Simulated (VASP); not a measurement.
# Si (I4_1/amd) in VASP: notebook

Runs on Si. Level: r2SCAN. Tasks: single point.

Everything below comes from runs of VASP 6.6.1. Logs are shortened: lines on timing, memory, paths and dates and some standing lists are left out, and cuts for length are marked.

## Step 1: The cell of the first run

Symmetry: I4_1/amd, No. 141, tetragonal system. Conventional cell: a = 3.869 Å, b = 3.869 Å, c = 5.425 Å, α = 90.00°, β = 90.00°, γ = 90.00°. Within 3.1 Å of Si (site symmetry -4m2) lie 4 Si at 2.36 Å.

## Step 2: Single point, r2SCAN (in-plane strain +0.005, then relaxed in part)

Input file POSCAR:

```
Si
1.0
    2.7356837325      2.7356837325      0.0000000000
   -2.7356837325      2.7356837325      0.0000000000
    0.0000000000      2.7356837325      2.7123031528
Si
2
Direct
    0.2500000000      0.7500000000      0.5000000000
    0.0000000000      0.0000000000      0.0000000000
```

Input file INCAR.step1:

```
ALGO     = Normal         # electronic algorithm
EDIFF    = 1E-4           # SCF threshold, eV
ENCUT    = 520            # plane-wave cutoff, eV
GGA      = PE             # functional
ISMEAR   = 0              # smearing method
LASPH    = True           # aspherical terms in the spheres
LCHARG   = False          # write CHGCAR
LREAL    = False          # projectors in reciprocal space
LWAVE    = True           # write WAVECAR
NBANDS   = 11             # bands
NELM     = 80             # most SCF steps
PREC     = Accurate       # precision mode
SIGMA    = 0.01           # smearing width, eV
```

Input file INCAR.step2:

```
ALGO     = Normal         # electronic algorithm
EDIFF    = 1E-6           # SCF threshold, eV
ENCUT    = 520            # plane-wave cutoff, eV
ISIF     = 2              # what is computed and relaxed
ISMEAR   = 0              # smearing method
ISTART   = 1            
LASPH    = True           # aspherical terms in the spheres
LCHARG   = False          # write CHGCAR
LMIXTAU  = True         
LREAL    = False          # projectors in reciprocal space
LWAVE    = False          # write WAVECAR
METAGGA  = R2SCAN         # meta-GGA
NBANDS   = 11             # bands
NELM     = 80             # most SCF steps
PREC     = Accurate       # precision mode
SIGMA    = 0.01           # smearing width, eV
```

Input file KPOINTS:

```
k-points
0
Gamma
  8 8 8
```

Potentials or basis: VASP PAW PBE potentials, release 64 (Si).

On the command line:

```bash
$ cat potpaw_PBE.64/Si/POTCAR > POTCAR
$ cp INCAR.step1 INCAR
$ mpirun -np 1 vasp_std > vasp.out
$ cp INCAR.step2 INCAR
$ mpirun -np 1 vasp_std > vasp.out
```

OUTCAR:

```text
EDIFF = 1E-6
   ENCUT = 520
   ISIF = 2
   ISMEAR = 0
   ISTART = 1
   LASPH = True
   LREAL = False
   METAGGA = R2SCAN
   NELM = 80
   PREC = Accurate

 ion  position               nearest neighbor table
   1  0.250  0.750  0.500-   2 2.36   2 2.36   2 2.36   2 2.36
   2  0.000  0.000  0.000-   1 2.36   1 2.36   1 2.36   1 2.36

  LATTYP: Found a body centered tetragonal cell.
 ALAT       =     3.8688410369
 C/A-ratio  =     1.4021269558

  Lattice vectors:

 A1 = (   2.7356837325,   0.0000000000,  -2.7123031528)
 A2 = (  -2.7356837325,   0.0000000000,  -2.7123031528)
 A3 = (   0.0000000000,   2.7356837325,   2.7123031528)

Analysis of symmetry for initial positions (statically):
=====================================================================
 Subroutine PRICEL returns:
 Original cell was already a primitive cell.

 Routine SETGRP: Setting up the symmetry group for a
 body centered tetragonal supercell.

 Subroutine GETGRP returns: Found 16 space group operations
 (whereof  8 operations were pure point group operations)
 out of a pool of 16 trial point group operations.

The static configuration has the point symmetry D_2d.
 The point group associated with its full space group is D_4h.

Analysis of symmetry for dynamics (positions and initial velocities):
=====================================================================
 Subroutine PRICEL returns:
 Original cell was already a primitive cell.

 Routine SETGRP: Setting up the symmetry group for a
 body centered tetragonal supercell.

 Subroutine GETGRP returns: Found 16 space group operations
 (whereof  8 operations were pure point group operations)
 out of a pool of 16 trial point group operations.

The dynamic configuration has the point symmetry D_2d.
 The point group associated with its full space group is D_4h.

 Subroutine INISYM returns: Found 16 space group operations
 (whereof  8 operations are pure point group operations),
 and found     1 'primitive' translations

----------------------------------------------------------------------------------------

                                     Primitive cell

  volume of cell :      40.5976

  direct lattice vectors                    reciprocal lattice vectors
     2.735683733  2.735683733  0.000000000     0.182769665  0.182769665 -0.184345175
    -2.735683733  2.735683733  0.000000000    -0.182769665  0.182769665 -0.184345175
     0.000000000  2.735683733  2.712303153     0.000000000  0.000000000  0.368690350

  length of vectors
     3.868841037  3.868841037  3.852343946     0.317478574  0.317478574  0.368690350

  position of ions in fractional coordinates (direct lattice)
     0.250000000  0.750000000  0.500000000
     0.000000000  0.000000000  0.000000000

  ion indices of the primitive-cell ions
   primitive index   ion index
                 1           1
                 2           2

----------------------------------------------------------------------------------------

 KPOINTS: k-points

Automatic generation of k-mesh.
 Grid dimensions read from file:
 generate k-points for:    8    8    8

 Generating k-lattice:

  Cartesian coordinates                     Fractional coordinates (reciprocal lattice)
     0.022846208  0.022846208 -0.023043147     0.125000000  0.000000000  0.000000000
    -0.022846208  0.022846208 -0.023043147     0.000000000  0.125000000  0.000000000
     0.000000000  0.000000000  0.046086294     0.000000000  0.000000000  0.125000000

  Length of vectors
     0.039684822  0.039684822  0.046086294

  Shift w.r.t. Gamma in fractional coordinates (k-lattice)
     0.000000000  0.000000000  0.000000000

 Subroutine IBZKPT returns following result:
 ===========================================

 Found     59 irreducible k-points:

 Following reciprocal coordinates:
            Coordinates               Weight
  0.000000  0.000000  0.000000      1.000000
  0.125000  0.000000  0.000000      8.000000
  0.250000  0.000000  0.000000      8.000000
  0.375000  0.000000  0.000000      8.000000
  0.500000  0.000000  0.000000      4.000000
  0.125000  0.125000  0.000000      8.000000
[... 16 lines left out ...]
  0.250000  0.000000  0.125000      4.000000
  0.375000  0.000000  0.125000      8.000000
 [... further k-points ...]
   k-points           NKPTS =     59   k-points in BZ     NKDIM =     59   number of bands    NBANDS=     11
   number of dos      NEDOS =    301   number of ions     NIONS =      2
   total plane-waves  NPLWV =  27000
   dimension x,y,z NGX =    30 NGY =   30 NGZ =   30
   dimension x,y,z NGXF=    60 NGYF=   60 NGZF=   60
   ions per type =               2
   NGX,Y,Z   is equivalent  to a cutoff of  12.89, 12.89, 12.95 a.u.
   NGXF,Y,Z  is equivalent  to a cutoff of  25.78, 25.78, 25.89 a.u.
 SYSTEM =  unknown system
   PREC   = accura    normal or accurate (medium, high low for compatibility)
   ISTART =      1    job   : 0-new  1-cont  2-samecut
   ICHARG =      0    charge: 1-file 2-atom 10-const
   ISPIN  =      1    spin polarized calculation?
   LNONCOLLINEAR =      F non collinear calculations
   LSORBIT =      F    spin-orbit coupling
   LASPH  =      T    aspherical Exc in radial PAW
   ENCUT  =  520.0 eV  38.22 Ry    6.18 a.u.   7.19  7.19  7.16*2*pi/ulx,y,z
   NELM   =     80;   NELMIN=  2; NELMDL=  0     # of ELM steps
   EDIFF  = 0.1E-05   stopping-criterion for ELM
   LREAL  =      F    real-space projection
   EDIFFG = 0.1E-04   stopping-criterion for IOM
   NSW    =      0    number of steps for IOM
   IBRION =     -1    ionic relax: 0-MD 1-quasi-New 2-CG
   NFREE  =      0    steps in history (QN), initial steepest desc. (CG)
   ISIF   =      2    stress and relaxation
   ISYM   =      2    0-nonsym 1-usesym 2-fastsym
   POTIM  = 0.5000    time-step for ionic-motion
   TEBEG  =    0.0;   TEEND  =   0.0 temperature during run
   PSTRESS=    0.0 pullay stress
   NELECT =       8.0000    total number of electrons
   NUPDOWN=      -1.0000    fix difference up-down
   EMIN   =  10.00;   EMAX   =-10.00  energy-range for DOS
   EFERMI =   0.00;   METHOD = LEGACY
   ISMEAR =     0;   SIGMA  =   0.01  broadening in eV -4-tet -1-fermi 0-gaus
   EFERMI_NEDOS =   21; number of points for ismear=-14 and -15
   IALGO  =     38    algorithm
   IMIX   =      4    mixing-type and parameters
     AMIX     =   0.40;   BMIX     =  1.00
     AMIX_MAG =   1.60;   BMIX_MAG =  1.00
  volume/ion in A,a.u.               =      20.30       136.98
  Fermi-wavevector in a.u.,A,eV,Ry     =   0.952661  1.800267 12.348131  0.907562
  Thomas-Fermi vector in A             =   2.081244
   LORBIT       =      0    0 simple, 1 ext, 2 COOP (PROOUT), +10 PAW based schemes
   METAGGA = R2SCAN    functional components
   LHFCALC =     F    Hartree Fock is set to
   AEXX    =    0.0000 exact exchange contribution
   IVDW    =     0    specifies the selected vdW correction
   LEPSILON=     F    determine dielectric tensor
   LRPA    =     F    only Hartree local field effects (RPA)
 non-spin polarized calculation
 Gauss-broadening in eV      SIGMA  =   0.01
  energy-cutoff  :      520.00
  volume of cell :       40.60
 maximum number of plane-waves:      1107
 NGX is ok and might be reduce to    30
   NGX = 15   NGY = 15   NGZ = 15

 number of electron       8.0000001 magnetization

 Free energy of the ion-electron system (eV)
  ---------------------------------------------------
  ext. energy  EPLUGINS =         0.00000000
  ---------------------------------------------------
  free energy    TOTEN  =       -17.54562699 eV

  energy without entropy =      -17.54562699  energy(sigma->0) =      -17.54562699

 E-fermi :   5.6860     XC(G=0):  -9.7995

 val. band max:        5.6418210209   @ k =   0.0000   0.0000   0.0000
 cond. band min:       6.3803159374   @ k =   0.0000   0.0000   0.3750
 fundamental gap:      0.7384949166
 Fermi energy:         5.6860429927

 k-point     1 :       0.0000    0.0000    0.0000
  band No.  band energies     occupation
      1      -6.8291      2.00000
      2       5.5782      2.00000
      3       5.5782      2.00000
      4       5.6418      2.00000
      5       8.3281      0.00000
      6       8.3632      0.00000
      7       8.3632      0.00000
      8       9.4177      0.00000
      9      13.6387      0.00000
     10      13.7985      0.00000
     11      14.2378      0.00000

 k-point     2 :       0.1250    0.0000    0.0000
  band No.  band energies     occupation
      1      -6.6167      2.00000
      2       3.9685      2.00000
      3       5.2734      2.00000
      4       5.3237      2.00000
      5       8.3618      0.00000
      6       8.7877      0.00000
      7       8.8043      0.00000
      8      10.7460      0.00000
      9      13.1833      0.00000
     10      13.3081      0.00000
     11      15.0226      0.00000

 k-point     3 :       0.2500    0.0000    0.0000
  band No.  band energies     occupation
      1      -5.9974      2.00000
      2       1.5553      2.00000
      3       4.7709      2.00000
      4       4.8367      2.00000
      5       7.9169      0.00000
      6       9.3355      0.00000
      7       9.3591      0.00000
      8      13.0304      0.00000
      9      13.2036      0.00000
     10      13.2437      0.00000
     11      15.2548      0.00000

 k-point     4 :       0.3750    0.0000    0.0000
  band No.  band energies     occupation
      1      -5.0701      2.00000
      2      -0.5434      2.00000
      3       4.4182      2.00000
      4       4.4976      2.00000
      5       7.5568      0.00000
      6       9.2741      0.00000
      7       9.3365      0.00000
      8      14.0650      0.00000
      9      14.6494      0.00000
     10      14.7016      0.00000
     11      15.9482      0.00000

 k-point     5 :       0.5000    0.0000    0.0000
  band No.  band energies     occupation
      1      -4.4120      2.00000
      2      -1.6017      2.00000
      3       4.2968      2.00000
      4       4.3815      2.00000
      5       7.4285      0.00000
      6       9.1597      0.00000
      7       9.2298      0.00000
      8      13.9151      0.00000
      9      16.6735      0.00000
     10      16.7754      0.00000
     11      17.5029      0.00000
[... 211 lines left out ...]
 k-point    21 :       0.5000    0.5000    0.0000
  band No.  band energies     occupation
      1      -2.5299      2.00000
      2      -2.5299      2.00000
      3       2.6480      2.00000
      4       2.6480      2.00000
      5       6.5699      0.00000
      6       6.5699      0.00000
      7      16.3446      0.00000
      8      16.3446      0.00000
      9      17.1764      0.00000
     10      17.1764      0.00000
     11      18.7652      0.00000

 k-point    22 :       0.0000    0.0000    0.1250
  band No.  band energies     occupation
      1      -6.5423      2.00000
      2       4.2912      2.00000
      3       4.7377      2.00000
      4       4.7377      2.00000
      5       7.7821      0.00000
      6       9.5559      0.00000
      7       9.5559      0.00000
      8      10.4220      0.00000
      9      12.6352      0.00000
     10      13.9608      0.00000
     11      15.3455      0.00000

 k-point    23 :       0.2500    0.0000    0.1250
  band No.  band energies     occupation
      1      -6.2696      2.00000
      2       2.8465      2.00000
      3       3.9588      2.00000
      4       5.2545      2.00000
      5       8.8837      0.00000
      6       8.9515      0.00000
      7       9.2702      0.00000
      8      11.6001      0.00000
      9      12.2921      0.00000
     10      14.0692      0.00000
     11      16.0637      0.00000

 k-point    24 :       0.3750    0.0000    0.1250
  band No.  band energies     occupation
      1      -5.5338      2.00000
      2       0.8367      2.00000
      3       3.2574      2.00000
      4       4.7428      2.00000
      5       8.5711      0.00000
      6       9.5262      0.00000
      7       9.7897      0.00000
      8      12.3778      0.00000
      9      12.4637      0.00000
     10      16.1193      0.00000
     11      16.2428      0.00000

 [... further k-points ...]

------------------------ aborting loop because EDIFF is reached ----------------------------------------

  FORCE on cell =-STRESS in cart. coord.  units (eV):
  Direction    XX          YY          ZZ          XY          YZ          ZX
  --------------------------------------------------------------------------------------
  -------------------------------------------------------------------------------------
  Total       -0.2882901     -0.2882901     -0.0588542      0.0000000      0.0000000     -0.0000000
  in kB      -11.3773269    -11.3773269     -2.3226727      0.0000000      0.0000000     -0.0000000
  external PRESSURE =      -8.3591088 kB  Pullay stress =       0.0000000 kB

 VOLUME and BASIS-vectors are now :
 -----------------------------------------------------------------------------
  energy-cutoff  :      520.00
  volume of cell :       40.60
      direct lattice vectors                 reciprocal lattice vectors
     2.735683733  2.735683733  0.000000000     0.182769665  0.182769665 -0.184345175
    -2.735683733  2.735683733  0.000000000    -0.182769665  0.182769665 -0.184345175
     0.000000000  2.735683733  2.712303153     0.000000000  0.000000000  0.368690350

 POSITION                                       TOTAL-FORCE (eV/Angst)
 -----------------------------------------------------------------------------------
     -1.36784      4.10353      1.35615        -0.000000      0.000000      0.000000
      0.00000      0.00000      0.00000         0.000000     -0.000000      0.000000
 -----------------------------------------------------------------------------------
    total drift:                               -0.000000      0.000000     -0.000000

  FREE ENERGIE OF THE ION-ELECTRON SYSTEM (eV)
  ---------------------------------------------------
  free  energy   TOTEN  =       -17.5456269939 eV

  energy  without entropy=      -17.5456269939  energy(sigma->0) =      -17.54562699
```

Run time: 96 s. Hardware: 1 thread of Intel Xeon 6975P-C, shared host; peak memory 0.17 GiB.

What came out:

```
Free energy            : -17.5456 eV
Pressure               : -0.8 GPa
Band gap on the k mesh : 0.74 eV, indirect (least direct gap 2.69 eV)
```

Caveat: the cell differs from its parent crystal (in-plane strain +0.005, then relaxed in part); the PAW data sets were made with another functional, which shifts forces and pressure a little. A k mesh can miss the band edges.

## Step 3: Single point, r2SCAN (in-plane strain +0.005)

Changes to POSCAR since step 2:

```diff
@@ -4,3 +4,3 @@
    -2.7356837325      2.7356837325      0.0000000000
-    0.0000000000      2.7356837325      2.7123031528
+    0.0000000000      2.7356837325      2.7139071456
 Si
```

Input file INCAR.step1:

```
SYSTEM = Si
  PREC = Accurate
  ENCUT = 520
  ISMEAR = 0
  SIGMA = 0.01
  LREAL = .FALSE.
  LASPH = .TRUE.
  NELM = 80
  NBANDS = 11
  GGA = PE
  ALGO = Normal
  EDIFF = 1E-4
  LWAVE = .TRUE.
  LCHARG = .FALSE.
```

Input file INCAR.step2:

```
SYSTEM = Si
  PREC = Accurate
  ENCUT = 520
  EDIFF = 1E-7
  ISMEAR = 0
  SIGMA = 0.01
  LREAL = .FALSE.
  LASPH = .TRUE.
  NELM = 80
  ALGO = Normal
  ISIF = 2
  LWAVE = .FALSE.
  LCHARG = .FALSE.
  METAGGA = R2SCAN
  LMIXTAU = .TRUE.
  NBANDS = 11
  ISTART = 1
```

Input file KPOINTS:

```
regular mesh
0
G
  8 8 8
  0 0 0
```

Potentials or basis: VASP PAW PBE potentials, release 64 (Si).

On the command line:

```bash
$ cat potpaw_PBE.64/Si/POTCAR > POTCAR
$ cp INCAR.step1 INCAR
$ mpirun -np 1 vasp_std > vasp.out
$ cp INCAR.step2 INCAR
$ mpirun -np 1 vasp_std > vasp.out
```

Run time: 1.7 min. Hardware: 1 thread of Intel Xeon 6975P-C, shared host; peak memory 0.17 GiB.

The run converged. Its results:

* Free energy: -17.5456 eV
* Pressure: -0.9 GPa
* Band gap on the k mesh: 0.75 eV, indirect (least direct gap 2.69 eV)

Stress tensor (GPa, compression positive):
```
-1.18  0.00  0.00
 0.00 -1.18  0.00
 0.00  0.00 -0.34
```

Levels at points of the mesh, in eV from the valence-band top:
| k point | band 2 | band 3 | band 4 | band 5 | band 6 | band 7 |
| --- | --- | --- | --- | --- | --- | --- |
| (0.00, 0.00, 0.00) | -0.06 | -0.06 | 0.00 | 2.69 | 2.72 | 2.72 |
| (0.50, 0.00, 0.00) | -7.24 | -1.34 | -1.26 | 1.79 | 3.52 | 3.59 |
| (0.50, 0.50, 0.00) | -8.17 | -2.99 | -2.99 | 0.93 | 0.93 | 10.70 |
| (0.00, 0.00, 0.50) | -8.12 | -3.05 | -3.05 | 0.86 | 0.86 | 10.70 |

Caveat: the cell differs from its parent crystal (in-plane strain +0.005); the PAW data sets were made with another functional, which shifts forces and pressure a little. A k mesh can miss the band edges.

(Part 1 of 2 ends here.)
